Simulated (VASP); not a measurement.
# SnAs (Fmm2) in VASP: single point with LDA

Aim: the single point of SnAs with LDA.

Program: VASP 6.6.1. These are calculated values, not measurements. Logs are shortened: lines on timing, memory, paths and dates and some standing lists are left out, and cuts for length are marked.

## Step 1: The cell of the first run

The structure is orthorhombic, space group Fmm2 (No. 42). Conventional cell: a = 5.404 Å, b = 5.801 Å, c = 5.801 Å, α = 90.00°, β = 90.00°, γ = 90.00°. Within 3.4 Å of Sn (site symmetry mm2) lie 6 As at 2.47 to 3.33 Å. As (site symmetry mm2) has 6 Sn at 2.47 to 3.33 Å within 3.4 Å.

## Step 2: Single point, LDA (atoms displaced along a vibrational mode, the cell strained)

The input, INCAR:

```
PREC = Accurate ; ENCUT = 520
EDIFF = 1E-6 ; ISMEAR = 0
SIGMA = 0.15 ; LREAL = F
LASPH = T ; NELM = 100
ALGO = Normal ; ISIF = 2
LWAVE = F ; LCHARG = F
NBANDS = 16
```

The input, KPOINTS:

```
Automatic mesh
0
Gamma
  14 14 14
```

The input, POSCAR:

```
SnAs
1.0
    0.0000000000      2.9006206106      2.7020683325
    2.9006206106      0.0000000000      2.7020683325
    2.9006206106      2.9006206106      0.0000000000
Sn As
1 1
Direct
   -0.0289465178      0.0289465178      0.0289465178
    0.5458644952      0.4541355048      0.4541355048
```

Potentials or basis: VASP PAW LDA potentials, release 64 (Sn_d, As).

Run with:

```
> cat potpaw_LDA.64/Sn_d/POTCAR potpaw_LDA.64/As/POTCAR > POTCAR
> mpirun -np 1 vasp_std > vasp.out
```

OUTCAR:

```text
PREC = Accurate
   ENCUT = 520
   EDIFF = 1E-6
   ISMEAR = 0
   LREAL = F
   LASPH = T
   NELM = 100
   ISIF = 2

 ion  position               nearest neighbor table
   1  0.971  0.029  0.029-   2 2.47   2 2.74   2 2.74   2 2.93   2 2.93   2 3.33
   2  0.546  0.454  0.454-   1 2.47   1 2.74   1 2.74   1 2.93   1 2.93   1 3.33

  LATTYP: Found a body centered tetragonal cell.
 ALAT       =     4.1020970068
 C/A-ratio  =     1.3174083051

  Lattice vectors:

 A1 = (   0.0000000000,  -2.9006206106,  -2.7020683325)
 A2 = (   0.0000000000,   2.9006206106,  -2.7020683325)
 A3 = (   2.9006206106,   0.0000000000,   2.7020683325)

Analysis of symmetry for initial positions (statically):
=====================================================================
 Subroutine PRICEL returns:
 Original cell was already a primitive cell.

 Routine SETGRP: Setting up the symmetry group for a
 body centered tetragonal supercell.

 Subroutine GETGRP returns: Found  4 space group operations
 (whereof  4 operations were pure point group operations)
 out of a pool of 16 trial point group operations.

The static configuration has the point symmetry C_2v.

Analysis of symmetry for dynamics (positions and initial velocities):
=====================================================================
 Subroutine PRICEL returns:
 Original cell was already a primitive cell.

 Routine SETGRP: Setting up the symmetry group for a
 body centered tetragonal supercell.

 Subroutine GETGRP returns: Found  4 space group operations
 (whereof  4 operations were pure point group operations)
 out of a pool of 16 trial point group operations.

The dynamic configuration has the point symmetry C_2v.

 Subroutine INISYM returns: Found  4 space group operations
 (whereof  4 operations are pure point group operations),
 and found     1 'primitive' translations

----------------------------------------------------------------------------------------

                                     Primitive cell

  volume of cell :      45.4682

  direct lattice vectors                    reciprocal lattice vectors
     0.000000000  2.900620611  2.702068333    -0.172376904  0.172376904  0.185043433
     2.900620611  0.000000000  2.702068333     0.172376904 -0.172376904  0.185043433
     2.900620611  2.900620611  0.000000000     0.172376904  0.172376904 -0.185043433

  length of vectors
     3.964186323  3.964186323  4.102097007     0.306053371  0.306053371  0.306053371

  position of ions in fractional coordinates (direct lattice)
     0.971053482  0.028946518  0.028946518
     0.545864495  0.454135505  0.454135505

  ion indices of the primitive-cell ions
   primitive index   ion index
                 1           1
                 2           2

----------------------------------------------------------------------------------------

 KPOINTS: Automatic mesh

Automatic generation of k-mesh.
 Grid dimensions read from file:
 generate k-points for:   14   14   14

 Generating k-lattice:

  Cartesian coordinates                     Fractional coordinates (reciprocal lattice)
    -0.012312636  0.012312636  0.013217388     0.071428571  0.000000000  0.000000000
     0.012312636 -0.012312636  0.013217388     0.000000000  0.071428571  0.000000000
     0.012312636  0.012312636 -0.013217388    -0.000000000 -0.000000000  0.071428571

  Length of vectors
     0.021860955  0.021860955  0.021860955

  Shift w.r.t. Gamma in fractional coordinates (k-lattice)
     0.000000000  0.000000000  0.000000000

 Subroutine IBZKPT returns following result:
 ===========================================

 Found    428 irreducible k-points:

 Following reciprocal coordinates:
            Coordinates               Weight
  0.000000  0.000000  0.000000      1.000000
  0.071429  0.000000  0.000000      8.000000
  0.142857  0.000000  0.000000      8.000000
  0.214286  0.000000  0.000000      8.000000
  0.285714  0.000000  0.000000      8.000000
  0.357143  0.000000  0.000000      8.000000
[... 16 lines left out ...]
  0.214286  0.142857  0.000000      8.000000
  0.285714  0.142857  0.000000      8.000000
 [... further k-points ...]
   k-points           NKPTS =    428   k-points in BZ     NKDIM =    428   number of bands    NBANDS=     16
   number of dos      NEDOS =    301   number of ions     NIONS =      2
   total plane-waves  NPLWV =  28800
   dimension x,y,z NGX =    30 NGY =   30 NGZ =   32
   dimension x,y,z NGXF=    60 NGYF=   60 NGZF=   64
   ions per type =               1   1
   NGX,Y,Z   is equivalent  to a cutoff of  12.58, 12.58, 12.97 a.u.
   NGXF,Y,Z  is equivalent  to a cutoff of  25.16, 25.16, 25.94 a.u.
 SYSTEM =  unknown system
   PREC   = accura    normal or accurate (medium, high low for compatibility)
   ISTART =      0    job   : 0-new  1-cont  2-samecut
   ICHARG =      2    charge: 1-file 2-atom 10-const
   ISPIN  =      1    spin polarized calculation?
   LNONCOLLINEAR =      F non collinear calculations
   LSORBIT =      F    spin-orbit coupling
   LASPH  =      T    aspherical Exc in radial PAW
   ENCUT  =  520.0 eV  38.22 Ry    6.18 a.u.   7.37  7.37  7.63*2*pi/ulx,y,z
   NELM   =    100;   NELMIN=  2; NELMDL= -5     # of ELM steps
   EDIFF  = 0.1E-05   stopping-criterion for ELM
   LREAL  =      F    real-space projection
   EDIFFG = 0.1E-04   stopping-criterion for IOM
   NSW    =      0    number of steps for IOM
   IBRION =     -1    ionic relax: 0-MD 1-quasi-New 2-CG
   NFREE  =      0    steps in history (QN), initial steepest desc. (CG)
   ISIF   =      2    stress and relaxation
   ISYM   =      2    0-nonsym 1-usesym 2-fastsym
   POTIM  = 0.5000    time-step for ionic-motion
   TEBEG  =    0.0;   TEEND  =   0.0 temperature during run
   PSTRESS=    0.0 pullay stress
   NELECT =      19.0000    total number of electrons
   NUPDOWN=      -1.0000    fix difference up-down
   EMIN   =  10.00;   EMAX   =-10.00  energy-range for DOS
   EFERMI =   0.00;   METHOD = LEGACY
   ISMEAR =     0;   SIGMA  =   0.15  broadening in eV -4-tet -1-fermi 0-gaus
   EFERMI_NEDOS =   21; number of points for ismear=-14 and -15
   IALGO  =     38    algorithm
   IMIX   =      4    mixing-type and parameters
     AMIX     =   0.40;   BMIX     =  1.00
     AMIX_MAG =   1.60;   BMIX_MAG =  1.00
  volume/ion in A,a.u.               =      22.73       153.42
  Fermi-wavevector in a.u.,A,eV,Ry     =   1.223930  2.312893 20.381596  1.498005
  Thomas-Fermi vector in A             =   2.359023
   LORBIT       =      0    0 simple, 1 ext, 2 COOP (PROOUT), +10 PAW based schemes
   GGA     = CA    functional components
   LHFCALC =     F    Hartree Fock is set to
   AEXX    =    0.0000 exact exchange contribution
   IVDW    =     0    specifies the selected vdW correction
   LEPSILON=     F    determine dielectric tensor
   LRPA    =     F    only Hartree local field effects (RPA)
 non-spin polarized calculation
 Gauss-broadening in eV      SIGMA  =   0.15
  energy-cutoff  :      520.00
  volume of cell :       45.47
 maximum number of plane-waves:      1242
 NGX is ok and might be reduce to    30
   NGX = 15   NGY = 15   NGZ = 15

 number of electron      19.0000003 magnetization

 Free energy of the ion-electron system (eV)
  ---------------------------------------------------
  ext. energy  EPLUGINS =         0.00000000
  ---------------------------------------------------
  free energy    TOTEN  =        -9.82038052 eV

  energy without entropy =       -9.81165877  energy(sigma->0) =       -9.81601965

 E-fermi :   7.2507     XC(G=0): -10.6384

 val. band max:        7.2461813302   @ k =  -0.3571   0.1429   0.0000
 cond. band min:       7.2648464675   @ k =   0.2857   0.0000   0.1429
 fundamental gap:      0.0186651373
 Fermi energy:         7.2506547964

 k-point     1 :       0.0000    0.0000    0.0000
  band No.  band energies     occupation
      1     -14.2431      2.00000
      2     -14.2192      2.00000
      3     -14.2083      2.00000
      4     -14.2012      2.00000
      5     -14.1860      2.00000
      6      -6.3458      2.00000
[... 8 lines left out ...]
     15      14.5949      0.00000
     16      15.2151      0.00000

 k-point     2 :       0.0714    0.0000    0.0000
  band No.  band energies     occupation
      1     -14.2439      2.00000
      2     -14.2198      2.00000
      3     -14.2075      2.00000
      4     -14.2000      2.00000
      5     -14.1855      2.00000
      6      -6.2832      2.00000
[... 8 lines left out ...]
     15      14.2935      0.00000
     16      15.1563      0.00000

 k-point     3 :       0.1429    0.0000    0.0000
  band No.  band energies     occupation
      1     -14.2462      2.00000
      2     -14.2215      2.00000
      3     -14.2052      2.00000
      4     -14.1967      2.00000
      5     -14.1840      2.00000
      6      -6.0974      2.00000
[... 8 lines left out ...]
     15      14.2147      0.00000
     16      14.7228      0.00000

 k-point     4 :       0.2143    0.0000    0.0000
  band No.  band energies     occupation
      1     -14.2499      2.00000
      2     -14.2244      2.00000
      3     -14.2023      2.00000
      4     -14.1913      2.00000
      5     -14.1813      2.00000
      6      -5.7946      2.00000
[... 8 lines left out ...]
     15      14.6287      0.00000
     16      14.8176      0.00000
[... 324 lines left out ...]
 k-point    22 :       0.1429    0.1429    0.0000
  band No.  band energies     occupation
      1     -14.2474      2.00000
      2     -14.2210      2.00000
      3     -14.2011      2.00000
      4     -14.1918      2.00000
      5     -14.1896      2.00000
      6      -5.9774      2.00000
[... 8 lines left out ...]
     15      14.5390      0.00000
     16      15.2725      0.00000

 k-point    23 :       0.2143    0.1429    0.0000
  band No.  band energies     occupation
      1     -14.2515      2.00000
      2     -14.2216      2.00000
      3     -14.1974      2.00000
      4     -14.1905      2.00000
      5     -14.1865      2.00000
      6      -5.7352      2.00000
[... 8 lines left out ...]
     15      15.1068      0.00000
     16      15.8730      0.00000

 k-point    24 :       0.2857    0.1429    0.0000
  band No.  band energies     occupation
      1     -14.2566      2.00000
      2     -14.2236      2.00000
      3     -14.1950      2.00000
      4     -14.1883      2.00000
      5     -14.1803      2.00000
      6      -5.3833      2.00000
[... 8 lines left out ...]
     15      15.9337      0.00000
     16      16.5676      0.00000

 [... further k-points ...]

------------------------ aborting loop because EDIFF is reached ----------------------------------------

  FORCE on cell =-STRESS in cart. coord.  units (eV):
  Direction    XX          YY          ZZ          XY          YZ          ZX
  --------------------------------------------------------------------------------------
  -------------------------------------------------------------------------------------
  Total        4.7018336     -1.3004766      1.1383399      0.0000000      0.0000000      0.0000000
  in kB      165.6798349    -45.8252602     40.1120037      0.0000000      0.0000000      0.0000000
  external PRESSURE =      53.3221928 kB  Pullay stress =       0.0000000 kB

 VOLUME and BASIS-vectors are now :
 -----------------------------------------------------------------------------
  energy-cutoff  :      520.00
  volume of cell :       45.47
      direct lattice vectors                 reciprocal lattice vectors
     0.000000000  2.900620611  2.702068333    -0.172376904  0.172376904  0.185043433
     2.900620611  0.000000000  2.702068333     0.172376904 -0.172376904  0.185043433
     2.900620611  2.900620611  0.000000000     0.172376904  0.172376904 -0.185043433

 POSITION                                       TOTAL-FORCE (eV/Angst)
 -----------------------------------------------------------------------------------
      0.16793      2.90062      2.70207        -1.591302      0.000000      0.000000
      2.63455      2.90062      2.70207         1.591302      0.000000      0.000000
 -----------------------------------------------------------------------------------
    total drift:                               -0.000105      0.000049      0.000007

  FREE ENERGIE OF THE ION-ELECTRON SYSTEM (eV)
  ---------------------------------------------------
  free  energy   TOTEN  =        -9.8203805231 eV

  energy  without entropy=       -9.8116587691  energy(sigma->0) =       -9.81601965
```

Wall time 3.7 min (1 thread of Intel Xeon Platinum 8375C at 2.90GHz (Ice Lake), shared host); peak memory 0.41 GiB.

What came out:

```
Free energy            : -9.8204 eV
Pressure               : 5.3 GPa
Largest force          : 1.591 eV/Å
Band gap on the k mesh : zero (an odd number of electrons rules out a gap without spin polarisation)
```

Forces in eV/Å, atoms in the order of the input:
```
Sn  -1.591  0.000  0.000
As   1.591  0.000  0.000
```

Caveat: the cell differs from its parent crystal (atoms displaced along a vibrational mode, the cell strained); the stress differs along the axes, from -5 to 17 GPa; spin-orbit coupling is left out, which moves the levels of the heavy elements; forces of over 1 eV/Å act on the atoms, so gaps and moduli don't describe the material at rest.
